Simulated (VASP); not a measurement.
# InAg (Pm-3m) in VASP: notebook

InAg is run at these levels: r2SCAN; tasks: single point, relaxation of cell and atoms.

Program: VASP 6.6.1. These are calculated values, not measurements. Logs are shortened: lines on timing, memory, paths and dates and some standing lists are left out, and cuts for length are marked.

## 1. The cell of the first run

It takes space group Pm-3m (No. 221, cubic). The conventional cell has a = 3.461 Å, b = 3.461 Å, c = 3.461 Å, α = 90.00°, β = 90.00°, γ = 90.00°. Within 3.9 Å of In (site symmetry m-3m) lie 8 Ag at 3.00 Å and 6 In at 3.46 Å. Ag (site symmetry m-3m) has 8 In at 3.00 Å and 6 Ag at 3.46 Å within 3.9 Å.

## 2. Single point, r2SCAN

Input file POSCAR:

```
InAg
1.0
    3.4614153554      0.0000000000      0.0000000000
    0.0000000000      3.4614153554      0.0000000000
    0.0000000000      0.0000000000      3.4614153554
In Ag
1 1
Direct
    0.5000000000      0.5000000000      0.5000000000
    0.0000000000      0.0000000000      0.0000000000
```

Input file INCAR.step1:

```
SYSTEM = InAg
ALGO = Normal
EDIFF = 1E-4
ENCUT = 520
GGA = PE
ISMEAR = 0
LASPH = .True.
LCHARG = .False.
LREAL = .False.
LWAVE = .True.
NBANDS = 19
NELM = 80
PREC = Accurate
SIGMA = 0.15
```

Input file INCAR.step2:

```
SYSTEM = InAg
ALGO = Normal
EDIFF = 1E-6
ENCUT = 520
ISIF = 2
ISMEAR = 0
ISTART = 1
LASPH = .True.
LCHARG = .False.
LMIXTAU = .True.
LREAL = .False.
LWAVE = .False.
METAGGA = R2SCAN
NBANDS = 19
NELM = 80
PREC = Accurate
SIGMA = 0.15
```

Input file KPOINTS:

```
k-points
0
Gamma
  18 18 18
  0 0 0
```

Potentials or basis: VASP PAW PBE potentials, release 64 (In_d, Ag).

Command:

```
cat potpaw_PBE.64/In_d/POTCAR potpaw_PBE.64/Ag/POTCAR > POTCAR
cp INCAR.step1 INCAR
mpirun -np 1 vasp_std > vasp.out
cp INCAR.step2 INCAR
mpirun -np 1 vasp_std > vasp.out
```

OUTCAR:

```text
SYSTEM = InAg
   EDIFF = 1E-6
   ENCUT = 520
   ISIF = 2
   ISMEAR = 0
   ISTART = 1
   LASPH = .True.
   LREAL = .False.
   METAGGA = R2SCAN
   NELM = 80
   PREC = Accurate

 ion  position               nearest neighbor table
   1  0.500  0.500  0.500-   2 3.00   2 3.00   2 3.00   2 3.00   2 3.00   2 3.00   2 3.00   2 3.00

   2  0.000  0.000  0.000-   1 3.00   1 3.00   1 3.00   1 3.00   1 3.00   1 3.00   1 3.00   1 3.00

  LATTYP: Found a simple cubic cell.
 ALAT       =     3.4614153554

  Lattice vectors:

 A1 = (   3.4614153554,   0.0000000000,   0.0000000000)
 A2 = (   0.0000000000,   3.4614153554,   0.0000000000)
 A3 = (   0.0000000000,   0.0000000000,   3.4614153554)

Analysis of symmetry for initial positions (statically):
=====================================================================
 Subroutine PRICEL returns:
 Original cell was already a primitive cell.

 Routine SETGRP: Setting up the symmetry group for a
 simple cubic supercell.

 Subroutine GETGRP returns: Found 48 space group operations
 (whereof 48 operations were pure point group operations)
 out of a pool of 48 trial point group operations.

The static configuration has the point symmetry O_h .

Analysis of symmetry for dynamics (positions and initial velocities):
=====================================================================
 Subroutine PRICEL returns:
 Original cell was already a primitive cell.

 Routine SETGRP: Setting up the symmetry group for a
 simple cubic supercell.

 Subroutine GETGRP returns: Found 48 space group operations
 (whereof 48 operations were pure point group operations)
 out of a pool of 48 trial point group operations.

The dynamic configuration has the point symmetry O_h .

 Subroutine INISYM returns: Found 48 space group operations
 (whereof 48 operations are pure point group operations),
 and found     1 'primitive' translations

----------------------------------------------------------------------------------------

                                     Primitive cell

  volume of cell :      41.4726

  direct lattice vectors                    reciprocal lattice vectors
     3.461415355  0.000000000  0.000000000     0.288899163  0.000000000  0.000000000
     0.000000000  3.461415355  0.000000000     0.000000000  0.288899163  0.000000000
     0.000000000  0.000000000  3.461415355     0.000000000  0.000000000  0.288899163

  length of vectors
     3.461415355  3.461415355  3.461415355     0.288899163  0.288899163  0.288899163

  position of ions in fractional coordinates (direct lattice)
     0.500000000  0.500000000  0.500000000
     0.000000000  0.000000000  0.000000000

  ion indices of the primitive-cell ions
   primitive index   ion index
                 1           1
                 2           2

----------------------------------------------------------------------------------------

 KPOINTS: k-points

Automatic generation of k-mesh.
 Grid dimensions read from file:
 generate k-points for:   18   18   18

 Generating k-lattice:

  Cartesian coordinates                     Fractional coordinates (reciprocal lattice)
     0.016049954  0.000000000  0.000000000     0.055555556  0.000000000  0.000000000
     0.000000000  0.016049954  0.000000000     0.000000000  0.055555556  0.000000000
     0.000000000  0.000000000  0.016049954     0.000000000  0.000000000  0.055555556

  Length of vectors
     0.016049954  0.016049954  0.016049954

  Shift w.r.t. Gamma in fractional coordinates (k-lattice)
     0.000000000  0.000000000  0.000000000

 Subroutine IBZKPT returns following result:
 ===========================================

 Found    220 irreducible k-points:

 Following reciprocal coordinates:
            Coordinates               Weight
  0.000000  0.000000  0.000000      1.000000
  0.055556  0.000000  0.000000      6.000000
  0.111111  0.000000  0.000000      6.000000
  0.166667  0.000000  0.000000      6.000000
  0.222222  0.000000  0.000000      6.000000
  0.277778  0.000000  0.000000      6.000000
[... 16 lines left out ...]
  0.277778  0.111111  0.000000     24.000000
  0.333333  0.111111  0.000000     24.000000
 [... further k-points ...]
   k-points           NKPTS =    220   k-points in BZ     NKDIM =    220   number of bands    NBANDS=     19
   number of dos      NEDOS =    301   number of ions     NIONS =      2
   total plane-waves  NPLWV =  21952
   dimension x,y,z NGX =    28 NGY =   28 NGZ =   28
   dimension x,y,z NGXF=    56 NGYF=   56 NGZF=   56
   ions per type =               1   1
   NGX,Y,Z   is equivalent  to a cutoff of  13.45, 13.45, 13.45 a.u.
   NGXF,Y,Z  is equivalent  to a cutoff of  26.90, 26.90, 26.90 a.u.
 SYSTEM =  InAg
   PREC   = accura    normal or accurate (medium, high low for compatibility)
   ISTART =      1    job   : 0-new  1-cont  2-samecut
   ICHARG =      0    charge: 1-file 2-atom 10-const
   ISPIN  =      1    spin polarized calculation?
   LNONCOLLINEAR =      F non collinear calculations
   LSORBIT =      F    spin-orbit coupling
   LASPH  =      T    aspherical Exc in radial PAW
   ENCUT  =  520.0 eV  38.22 Ry    6.18 a.u.   6.44  6.44  6.44*2*pi/ulx,y,z
   NELM   =     80;   NELMIN=  2; NELMDL=  0     # of ELM steps
   EDIFF  = 0.1E-05   stopping-criterion for ELM
   LREAL  =      F    real-space projection
   EDIFFG = 0.1E-04   stopping-criterion for IOM
   NSW    =      0    number of steps for IOM
   IBRION =     -1    ionic relax: 0-MD 1-quasi-New 2-CG
   NFREE  =      0    steps in history (QN), initial steepest desc. (CG)
   ISIF   =      2    stress and relaxation
   ISYM   =      2    0-nonsym 1-usesym 2-fastsym
   POTIM  = 0.5000    time-step for ionic-motion
   TEBEG  =    0.0;   TEEND  =   0.0 temperature during run
   PSTRESS=    0.0 pullay stress
   NELECT =      24.0000    total number of electrons
   NUPDOWN=      -1.0000    fix difference up-down
   EMIN   =  10.00;   EMAX   =-10.00  energy-range for DOS
   EFERMI =   0.00;   METHOD = LEGACY
   ISMEAR =     0;   SIGMA  =   0.15  broadening in eV -4-tet -1-fermi 0-gaus
   EFERMI_NEDOS =   21; number of points for ismear=-14 and -15
   IALGO  =     38    algorithm
   IMIX   =      4    mixing-type and parameters
     AMIX     =   0.40;   BMIX     =  1.00
     AMIX_MAG =   1.60;   BMIX_MAG =  1.00
  volume/ion in A,a.u.               =      20.74       139.94
  Fermi-wavevector in a.u.,A,eV,Ry     =   1.364242  2.578044 25.322581  1.861157
  Thomas-Fermi vector in A             =   2.490575
   LORBIT       =      0    0 simple, 1 ext, 2 COOP (PROOUT), +10 PAW based schemes
   METAGGA = R2SCAN    functional components
   LHFCALC =     F    Hartree Fock is set to
   AEXX    =    0.0000 exact exchange contribution
   IVDW    =     0    specifies the selected vdW correction
   LEPSILON=     F    determine dielectric tensor
   LRPA    =     F    only Hartree local field effects (RPA)
 non-spin polarized calculation
 Gauss-broadening in eV      SIGMA  =   0.15
  energy-cutoff  :      520.00
  volume of cell :       41.47
 maximum number of plane-waves:      1141
 NGX is ok and might be reduce to    28
   NGX = 13   NGY = 13   NGZ = 13

 number of electron      24.0000006 magnetization

 Free energy of the ion-electron system (eV)
  ---------------------------------------------------
  ext. energy  EPLUGINS =         0.00000000
  ---------------------------------------------------
  free energy    TOTEN  =       -43.83261484 eV

  energy without entropy =      -43.82446115  energy(sigma->0) =      -43.82853799

 E-fermi :   8.6563     XC(G=0): -12.1290

 val. band max:        8.6385600622   @ k =   0.3889   0.3333   0.0000
 cond. band min:       8.6634405709   @ k =   0.3889   0.3333   0.0556
 fundamental gap:      0.0248805087
 Fermi energy:         8.6563043805

 k-point     1 :       0.0000    0.0000    0.0000
  band No.  band energies     occupation
      1      -6.8892      2.00000
      2      -6.8892      2.00000
      3      -6.6280      2.00000
      4      -6.6280      2.00000
      5      -6.6280      2.00000
      6      -1.3190      2.00000
[... 11 lines left out ...]
     18      24.2952      0.00000
     19      24.2952      0.00000

 k-point     2 :       0.0556    0.0000    0.0000
  band No.  band energies     occupation
      1      -6.8882      2.00000
      2      -6.8819      2.00000
      3      -6.6302      2.00000
      4      -6.6302      2.00000
      5      -6.6274      2.00000
      6      -1.2746      2.00000
[... 11 lines left out ...]
     18      24.0664      0.00000
     19      24.2521      0.00000

 k-point     3 :       0.1111    0.0000    0.0000
  band No.  band energies     occupation
      1      -6.8853      2.00000
      2      -6.8612      2.00000
      3      -6.6368      2.00000
      4      -6.6368      2.00000
      5      -6.6256      2.00000
      6      -1.1416      2.00000
[... 11 lines left out ...]
     18      23.5182      0.00000
     19      23.9562      0.00000

 k-point     4 :       0.1667    0.0000    0.0000
  band No.  band energies     occupation
      1      -6.8809      2.00000
      2      -6.8294      2.00000
      3      -6.6468      2.00000
      4      -6.6468      2.00000
      5      -6.6230      2.00000
      6      -0.9208      2.00000
[... 11 lines left out ...]
     18      22.8562      0.00000
     19      23.1892      0.00000

 k-point     5 :       0.2222    0.0000    0.0000
  band No.  band energies     occupation
      1      -6.8754      2.00000
      2      -6.7904      2.00000
      3      -6.6590      2.00000
      4      -6.6590      2.00000
      5      -6.6198      2.00000
      6      -0.6138      2.00000
[... 11 lines left out ...]
     18      22.1728      0.00000
     19      22.1914      0.00000
[... 334 lines left out ...]
      2      -6.8161      2.00000
      3      -6.6583      2.00000
      4      -6.6469      2.00000
      5      -6.6315      2.00000
      6      -0.7482      2.00000
[... 11 lines left out ...]
     18      20.8318      0.00000
     19      23.0402      0.00000

 k-point    22 :       0.2222    0.1111    0.0000
  band No.  band energies     occupation
      1      -6.8564      2.00000
      2      -6.7780      2.00000
      3      -6.6723      2.00000
      4      -6.6592      2.00000
      5      -6.6295      2.00000
      6      -0.4460      2.00000
[... 11 lines left out ...]
     18      21.4146      0.00000
     19      22.2645      0.00000

 k-point    23 :       0.2778    0.1111    0.0000
  band No.  band energies     occupation
      1      -6.8506      2.00000
      2      -6.7369      2.00000
      3      -6.6870      2.00000
      4      -6.6726      2.00000
      5      -6.6271      2.00000
      6      -0.0643      2.00000
[... 11 lines left out ...]
     18      21.1849      0.00000
     19      21.4871      0.00000

 k-point    24 :       0.3333    0.1111    0.0000
  band No.  band energies     occupation
      1      -6.8453      2.00000
      2      -6.7011      2.00000
      3      -6.6978      2.00000
      4      -6.6852      2.00000
      5      -6.6247      2.00000
      6       0.3883      2.00000
[... 11 lines left out ...]
     18      20.1300      0.00000
     19      20.7986      0.00000

 [... further k-points ...]
[... 5 lines left out ...]
  --------------------------------------------------------------------------------------
  -------------------------------------------------------------------------------------
  Total        0.0030210      0.0030210      0.0030210     -0.0000000     -0.0000000      0.0000000
  in kB        0.1167066      0.1167066      0.1167066     -0.0000000     -0.0000000      0.0000000
  external PRESSURE =       0.1167066 kB  Pullay stress =       0.0000000 kB

 VOLUME and BASIS-vectors are now :
 -----------------------------------------------------------------------------
  energy-cutoff  :      520.00
  volume of cell :       41.47
      direct lattice vectors                 reciprocal lattice vectors
     3.461415355  0.000000000  0.000000000     0.288899163  0.000000000  0.000000000
     0.000000000  3.461415355  0.000000000     0.000000000  0.288899163  0.000000000
     0.000000000  0.000000000  3.461415355     0.000000000  0.000000000  0.288899163

 POSITION                                       TOTAL-FORCE (eV/Angst)
 -----------------------------------------------------------------------------------
      1.73071      1.73071      1.73071         0.000000      0.000000      0.000000
      0.00000      0.00000      0.00000         0.000000      0.000000      0.000000
 -----------------------------------------------------------------------------------
    total drift:                                0.000000      0.000000      0.000000

  FREE ENERGIE OF THE ION-ELECTRON SYSTEM (eV)
  ---------------------------------------------------
  free  energy   TOTEN  =       -43.8326148368 eV

  energy  without entropy=      -43.8244611504  energy(sigma->0) =      -43.82853799
```

Run time: 6.8 min. Hardware: 1 thread of AMD EPYC 9R45 (Zen 5), shared host; peak memory 0.27 GiB.

What came out:

- Free energy: -43.8326 eV
- Pressure: 0.0 GPa
- Band gap on the k mesh: zero (bands 12 and 13 overlap by 4.57 eV)

Caveat: the PAW data sets were made with another functional, which shifts forces and pressure a little; spin-orbit coupling is left out, which moves the levels of the heavy elements.

## 3. Relaxation of cell and atoms, r2SCAN

This run uses another cell than the first one, of 20.80 Å³/atom.

Input file POSCAR:

```
InAg
1.0
    3.4647886600      0.0000000000      0.0000000000
    0.0000000000      3.4647886600      0.0000000000
    0.0000000000      0.0000000000      3.4647886600
In Ag
1 1
Direct
    0.5000000000      0.5000000000      0.5000000000
    0.0000000000      0.0000000000      0.0000000000
```

Input file INCAR.step1:

```
SYSTEM = InAg
PREC     = Accurate       ! precision mode
ENCUT    = 600            ! plane-wave cutoff, eV
ISMEAR   = 0              ! smearing method
SIGMA    = 0.1            ! smearing width, eV
LREAL    = .FALSE.        ! projectors in reciprocal space
LASPH    = .TRUE.         ! aspherical terms in the spheres
NELM     = 60             ! most SCF steps
GGA      = PE             ! functional
ALGO     = Normal         ! electronic algorithm
EDIFF    = 1E-4           ! SCF threshold, eV
LWAVE    = .TRUE.         ! write WAVECAR
LCHARG   = .FALSE.        ! write CHGCAR
```

Input file INCAR.step2:

```
SYSTEM = InAg
PREC     = Accurate       ! precision mode
ENCUT    = 600            ! plane-wave cutoff, eV
EDIFF    = 1E-7           ! SCF threshold, eV
ISMEAR   = 0              ! smearing method
SIGMA    = 0.1            ! smearing width, eV
LREAL    = .FALSE.        ! projectors in reciprocal space
LASPH    = .TRUE.         ! aspherical terms in the spheres
NELM     = 60             ! most SCF steps
ALGO     = Normal         ! electronic algorithm
ISIF     = 3              ! what is computed and relaxed
LWAVE    = .FALSE.        ! write WAVECAR
LCHARG   = .FALSE.        ! write CHGCAR
METAGGA  = R2SCAN         ! meta-GGA
LMIXTAU  = .TRUE.       
IBRION   = 2              ! ionic algorithm
NSW      = 100            ! ionic steps
EDIFFG   = -0.005         ! ionic threshold
ISTART   = 1
```

Input file KPOINTS:

```
Automatic mesh
0
G
  12 12 12
  0 0 0
```

Potentials or basis: VASP PAW PBE potentials, release 64 (In_d, Ag).

Command:

```
cat potpaw_PBE.64/In_d/POTCAR potpaw_PBE.64/Ag/POTCAR > POTCAR
cp INCAR.step1 INCAR
mpirun -np 1 vasp_std > vasp.out
cp INCAR.step2 INCAR
mpirun -np 1 vasp_std > vasp.out
```

Wall time 3.9 min (1 thread of AMD EPYC 9R45 (Zen 5), shared host); peak memory 0.2 GiB.

Results (log left out):

| Property | Result |
| --- | --- |
| Free energy | -43.8342 eV |
| Relaxed volume | 20.76 Å³/atom |
| Relaxed cell | a = 3.463 Å, b = 3.463 Å, c = 3.463 Å, α = 90.00°, β = 90.00°, γ = 90.00° |
| Space group after relaxing (to 0.1 Å) | Pm-3m (No. 221) |
| Energy gained by relaxing | 0.0 meV/atom |
| Ionic steps | 2 |
| Pressure after relaxing | 0.0 GPa |
| Band gap on the k mesh | zero (bands 12 and 13 overlap by 4.57 eV) |

Final structure:
```yaml
crystal:
  lattice:
    - [3.46292, 0.00000, 0.00000]
    - [0.00000, 3.46292, 0.00000]
    - [0.00000, 0.00000, 3.46292]
  atoms:
    - { symbol: In, position: [0.50000, 0.50000, 0.50000] }
    - { symbol: Ag, position: [0.00000, 0.00000, 0.00000] }
```

Levels at points of the mesh, in eV from the Fermi level:
| k point | band 9 | band 10 | band 11 | band 12 | band 13 | band 14 | band 15 | band 16 |
| --- | --- | --- | --- | --- | --- | --- | --- | --- |
| (0.00, 0.00, 0.00) | -4.97 | -4.97 | -4.97 | 3.27 | 3.27 | 3.27 | 6.61 | 8.50 |
| (0.50, 0.00, 0.00) | -5.46 | -5.46 | -5.00 | -3.73 | 7.48 | 7.48 | 8.93 | 8.93 |
| (0.50, 0.50, 0.00) | -5.19 | -4.65 | -2.69 | -2.69 | -1.30 | 0.36 | 8.18 | 10.48 |
| (0.50, 0.50, 0.50) | -4.63 | -4.63 | -1.13 | 2.22 | 2.22 | 2.22 | 2.67 | 2.67 |

Caveat: the PAW data sets were made with another functional, which shifts forces and pressure a little; spin-orbit coupling is left out, which moves the levels of the heavy elements.
